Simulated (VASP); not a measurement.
# TeW2 under several levels and settings

Several runs on TeW2, each with its own level, job or cell. The steps: rough relaxation of the start cell, reference run, relaxing cell and atoms (MS2) and self-consistent run (PBEsol + SOC, cell strained, through ASE). The cell is invented: other elements were put on sites of a known structure type. It may not be a known or stable phase. Left out of this account: 3 further runs (optics: it ended without a result to show; density of states: its DOS was misread).

Program: VASP 6.6.1. Level of theory: PBE, no spin polarisation; plane waves and PAW (Te, W), in the first sound run; inputs show where later runs differ. Results are calculated unless marked as measured.

## 1. The starting structure

Before any relaxation, the start is as follows. It takes space group Fm-3m (No. 225, cubic). Conventional cell: a = 6.260 Å, b = 6.260 Å, c = 6.260 Å, α = 90.00°, β = 90.00°, γ = 90.00°. Nearest to Te lie 8 W at 2.71 Å. W has 4 Te at 2.71 Å nearest. Farther neighbours and most contacts between anions are not listed.

## 2. Rough relaxation of the start cell

The start is only an estimate, so a cheap relaxation brings it near a minimum before any careful run. PBE, the usual starting point, adds the gradient of the density.

Contents of INCAR:

```
SYSTEM = TeW2
PREC = Normal
ENCUT = 400
EDIFF = 1E-05
NELM = 60
ISMEAR = -1
SIGMA = 0.05
LREAL = .FALSE.
ALGO = Fast
GGA = PE
NBANDS = 15
LORBIT = 11
LWAVE = .FALSE.
LCHARG = .FALSE.
IBRION = 2
NSW = 40
ISIF = 3
EDIFFG = -0.04
```

Contents of POSCAR:

```
TeW2
1.0
    0.0000000000      3.1299451300      3.1299451300
    3.1299451300      0.0000000000      3.1299451300
    3.1299451300      3.1299451300      0.0000000000
Te W
1 2
Direct
    0.0000000000      0.0000000000      0.0000000000
    0.2500000000      0.2500000000      0.2500000000
    0.7500000000      0.7500000000      0.7500000000
```

Contents of KPOINTS:

```
Automatic mesh
0
Gamma
5 5 5
0 0 0
```

Potentials, in the order of the species: Te and W (PBE family, release 64).

Run with:

```console
mpirun -np 1 vasp_std
```

Log:

```text
[banner, memory and clock lines left out]
running    1 mpi-ranks, on    1 nodes
 distrk:  each k-point on    1 cores,    1 groups
 distr:  one band on    1 cores,    1 groups

 POSCAR found type information on POSCAR TeW
 POSCAR found :  2 types and       3 ions
 LDA part: xc-table for (Slater+PW92), standard interpolation
 POSCAR, INCAR and KPOINTS ok, starting setup
 FFT: planning ... GRIDC
 FFT: planning ... GRID_SOFT
 FFT: planning ... GRID
 WAVECAR not read
 entering main loop
       N       E                     dE             d eps       ncg     rms          rms(c)
DAV:   1     0.466947778007E+02    0.46695E+02   -0.60161E+03   300   0.797E+02
DAV:   2    -0.216340471958E+02   -0.68329E+02   -0.63092E+02   405   0.193E+02
DAV:   3    -0.251923282256E+02   -0.35583E+01   -0.34009E+01   412   0.411E+01
DAV:   4    -0.252586373872E+02   -0.66309E-01   -0.66012E-01   350   0.617E+00
DAV:   5    -0.252601352614E+02   -0.14979E-02   -0.14976E-02   443   0.833E-01    0.224E+01
RMM:   6    -0.245400909023E+02    0.72004E+00   -0.11574E+00   301   0.603E+00    0.938E+00
RMM:   7    -0.244532960457E+02    0.86795E-01   -0.11616E+00   301   0.480E+00    0.238E+00
RMM:   8    -0.244351519558E+02    0.18144E-01   -0.83404E-02   301   0.181E+00    0.185E+00
RMM:   9    -0.244339358481E+02    0.12161E-02   -0.25800E-02   312   0.793E-01    0.468E-01
RMM:  10    -0.244334579432E+02    0.47790E-03   -0.42006E-03   303   0.449E-01    0.512E-01
RMM:  11    -0.244335180622E+02   -0.60119E-04   -0.16999E-03   314   0.214E-01    0.133E-01
RMM:  12    -0.244334800711E+02    0.37991E-04   -0.31011E-04   304   0.964E-02    0.759E-02
RMM:  13    -0.244334835304E+02   -0.34593E-05   -0.10362E-04   305   0.546E-02    0.205E-02
RMM:  14    -0.244334812331E+02    0.22973E-05   -0.13165E-05   215   0.284E-02
   1 F= -.24433481E+02 E0= -.24417413E+02  d E =-.244335E+02
 curvature:   0.00 expect dE= 0.000E+00 dE for cont linesearch  0.000E+00
 trial: gam= 0.00000 g(F)=  0.286E-47 g(S)=  0.316E-01 ort = 0.000E+00 (trialstep = 0.100E+01)
 search vector abs. value=  0.316E-01
 bond charge predicted
       N       E                     dE             d eps       ncg     rms          rms(c)
DAV:   1    -0.244587591125E+02   -0.25276E-01   -0.16582E+00   314   0.842E+00    0.260E+00
RMM:   2    -0.244234310539E+02    0.35328E-01   -0.38487E-02   300   0.127E+00    0.131E+00
RMM:   3    -0.244119002669E+02    0.11531E-01   -0.46856E-02   300   0.117E+00    0.346E-01
RMM:   4    -0.244123216225E+02   -0.42136E-03   -0.53811E-03   302   0.666E-01    0.194E-01
RMM:   5    -0.244124604549E+02   -0.13883E-03   -0.18891E-03   309   0.199E-01    0.102E-01
RMM:   6    -0.244125355687E+02   -0.75114E-04   -0.96502E-04   300   0.237E-01    0.214E-01
RMM:   7    -0.244124503317E+02    0.85237E-04   -0.12930E-04   300   0.117E-01    0.702E-02
RMM:   8    -0.244124418778E+02    0.84539E-05   -0.13012E-04   296   0.636E-02    0.148E-02
RMM:   9    -0.244124415983E+02    0.27950E-06   -0.36694E-05   260   0.514E-02
   2 F= -.24412442E+02 E0= -.24397770E+02  d E =0.210396E-01
 trial-energy change:    0.021040  1 .order    0.021966   -0.031625    0.075557
 step:   0.3061(harm=  0.2951)  dis= 0.00000  next Energy=   -24.438348 (dE=-0.487E-02)
 bond charge predicted
       N       E                     dE             d eps       ncg     rms          rms(c)
DAV:   1    -0.244608313427E+02   -0.48389E-01   -0.78453E-01   314   0.568E+00    0.175E+00
RMM:   2    -0.244439678173E+02    0.16864E-01   -0.18170E-02   300   0.883E-01    0.937E-01
RMM:   3    -0.244382816431E+02    0.56862E-02   -0.22956E-02   300   0.837E-01    0.281E-01
RMM:   4    -0.244385078042E+02   -0.22616E-03   -0.29457E-03   305   0.478E-01    0.920E-02
RMM:   5    -0.244385501753E+02   -0.42371E-04   -0.79358E-04   307   0.126E-01    0.618E-02
RMM:   6    -0.244385566634E+02   -0.64881E-05   -0.36887E-04   300   0.146E-01    0.144E-01
RMM:   7    -0.244385188891E+02    0.37774E-04   -0.62817E-05   299   0.788E-02    0.428E-02
RMM:   8    -0.244385221191E+02   -0.32300E-05   -0.45027E-05   254   0.344E-02
   3 F= -.24438522E+02 E0= -.24422910E+02  d E =-.504089E-02
 curvature:  -0.15 expect dE=-0.128E-05 dE for cont linesearch -0.128E-05
 trial: gam=-0.01627 g(F)=  0.637E-47 g(S)=  0.866E-05 ort = 0.523E-03 (trialstep = 0.861E+00)
 search vector abs. value=  0.247E-08
 reached required accuracy - stopping structural energy minimisation
```

Elapsed: 5.2 s, on 1 MPI rank of Intel Xeon 6975P-C (Granite Rapids), shared host; peak memory 0.14 GiB.

The logs omit lines about the potential files and the build; timing stands in the text.

OUTCAR, selected parts (step 2):

```text
ion  position               nearest neighbor table
   1  0.000  0.000  0.000-   2 2.71   3 2.71   3 2.71   3 2.71   3 2.71   2 2.71   2 2.71   2 2.71

  LATTYP: Found a face centered cubic cell.
 ALAT       =     6.2598902600

 Subroutine GETGRP returns: Found 48 space group operations
 (whereof 48 operations were pure point group operations)

The static configuration has the point symmetry O_h .

 Found     10 irreducible k-points:

   k-points           NKPTS =     10   k-points in BZ     NKDIM =     10   number of bands    NBANDS=     15

   dimension x,y,z NGX =    24 NGY =   24 NGZ =   24
   dimension x,y,z NGXF=    48 NGYF=   48 NGZF=   48

   ENCUT  =  400.0 eV  29.40 Ry    5.42 a.u.   7.22  7.22  7.22*2*pi/ulx,y,z

   NELECT =      18.0000    total number of electrons

 k-points in reciprocal lattice and weights: Automatic mesh
   0.00000000  0.00000000  0.00000000       0.008
   0.20000000  0.00000000  0.00000000       0.064
   0.40000000  0.00000000  0.00000000       0.064
   0.20000000  0.20000000  0.00000000       0.048
   0.40000000  0.20000000  0.00000000       0.192
  -0.40000000  0.20000000  0.00000000       0.192
  -0.20000000  0.20000000  0.00000000       0.096
   0.40000000  0.40000000  0.00000000       0.048
  -0.40000000  0.40000000  0.00000000       0.096
  -0.40000000  0.40000000  0.20000000       0.192

 average (electrostatic) potential at core
       1 -87.7644       2 -37.5825       3 -37.5825

 E-fermi :   8.0469

 k-point     1 :       0.0000    0.0000    0.0000
  band No.  band energies     occupation
    ...
      3       1.8845      2.00000
      4       1.8845      2.00000
      5       4.7558      2.00000
      6       4.7558      2.00000
      7       7.3371      2.00000
      8       9.5074      0.00000
      9       9.5074      0.00000
     10       9.5074      0.00000
     11      11.6110      0.00000
     12      11.6113      0.00000
    ...

 k-point     2 :       0.2000    0.0000    0.0000
  band No.  band energies     occupation
    ...
      2       1.4537      2.00000
      3       2.0960      2.00000
      4       2.0960      2.00000
      5       5.0737      2.00000
      6       5.0737      2.00000
      7       8.1958      0.09689
      8       8.6322      0.00002
      9       8.7557      0.00000
     10       8.7557      0.00000
     11       9.7428      0.00000
    ...

 k-point     3 :       0.4000    0.0000    0.0000
  band No.  band energies     occupation
    ...
      8       7.3003      2.00000
      9       7.6438      1.99937
     10       7.6438      1.99937
     11       7.9370      1.80017
     12       7.9370      1.80017
     13      11.0014      0.00000
     14      12.8277      0.00000
     15      12.8278      0.00000

  Total       -0.0133979     -0.0133979     -0.0133979     -0.0000000      0.0000000     -0.0000000
  in kB       -0.3542496     -0.3542496     -0.3542496     -0.0000000      0.0000000     -0.0000000
  external PRESSURE =      -0.3542496 kB  Pullay stress =       0.0000000 kB

  energy-cutoff  :      400.00
  volume of cell :       60.60
      direct lattice vectors                 reciprocal lattice vectors
     0.000000000  3.117472095  3.117472095    -0.160386359  0.160386359  0.160386359
     3.117472095  0.000000000  3.117472095     0.160386359 -0.160386359  0.160386359
     3.117472095  3.117472095  0.000000000     0.160386359  0.160386359 -0.160386359

 POSITION                                       TOTAL-FORCE (eV/Angst)
 -----------------------------------------------------------------------------------
      0.00000      0.00000      0.00000         0.000000      0.000000      0.000000
      1.55874      1.55874      1.55874         0.000000     -0.000000     -0.000000
      4.67621      4.67621      4.67621        -0.000000      0.000000      0.000000
 -----------------------------------------------------------------------------------
    total drift:                                0.000000      0.000000      0.000000

  FREE ENERGIE OF THE ION-ELECTRON SYSTEM (eV)
  ---------------------------------------------------
  free  energy   TOTEN  =       -24.4385221191 eV

  energy  without entropy=      -24.4072971650  energy(sigma->0) =      -24.42290964

 reached required accuracy - stopping structural energy minimisation

 total charge
# of ion       s       p       d       tot
------------------------------------------
    1        1.281   2.023   0.280   3.584
    2        0.536   0.448   4.214   5.198
    3        0.536   0.448   4.214   5.198
--------------------------------------------------
tot          2.353   2.919   8.709  13.981

[... 3 further parts left out ...]
```

This run has no spin polarisation, although W can carry a moment. The k-mesh is coarse for a metal. LASPH is off, so gradient terms of the non-spherical density inside the spheres are left out; for open d or f shells this can shift gaps and moments. This relaxation is a rough one on cheap settings, only to bring the start near its minimum. The data set W keeps the semicore shell frozen, which is cheaper and a little less accurate. The run keeps the 48 symmetry operations of its start, so it cannot find a distortion of lower symmetry.

Step by step:

| step | energy less that of the first step (eV) | largest force (eV/Å) | pressure (GPa) | volume (Å³) |
| --- | --- | --- | --- | --- |
| 1 | 0.0000 | 0.0000 | -2.12 | 61.33 |
| 2 | 0.0210 | 0.0000 | 5.26 | 58.96 |
| 3 | -0.0050 | 0.0000 | -0.04 | 60.60 |

| conventional cell, symmetrised | before | after | change |
| --- | --- | --- | --- |
| a (Å) | 6.260 | 6.235 | -0.4 % |
| b (Å) | 6.260 | 6.235 | -0.4 % |
| c (Å) | 6.260 | 6.235 | -0.4 % |
| volume (Å³/atom) | 20.44 | 20.20 | -1.2 % |

Final coordinates:

```
Te W
1.0
     0.00000    3.11747    3.11747
     3.11747    0.00000    3.11747
     3.11747    3.11747    0.00000
Te W
1 2
Direct
  0.00000 0.00000 0.00000
  0.25000 0.25000 0.25000
  0.75000 0.75000 0.75000
```

This step gave:

```
electrons                       : 18
bands                           : 15
irreducible k-points            : 10
symmetry operations             : 48
free energy (TOTEN)             : -24.44 eV
energy at zero smearing         : -24.42 eV
Fermi energy                    : 8.047 eV
pressure                        : -0.03542 GPa
metallic                        : yes
SCF cycles over all ionic steps : 31
```

It ends with forces that vanish by symmetry and a pressure of -0.04 GPa.

(Continued in part 2 of 3.)

[Lines on the potential files, build, host, timing and source positions are cut from VASP's logs without a mark.]

[Logs are printed without paths, hosts, clocks, repeated set-up lines and the standing remarks that a program may print on its own settings, such as how far it seeks lower states.]

[Hosts, paths, dates, database ids (printed as entryN), source tags and the programs' standing remarks are cut or masked in the printed files.]

[A measured line is paired with the nearest computed mode of its activity, which favours agreement.]

[In band tables of VASP the shares of atoms and orbitals are scaled to a sum of 1 inside the atoms' spheres.]
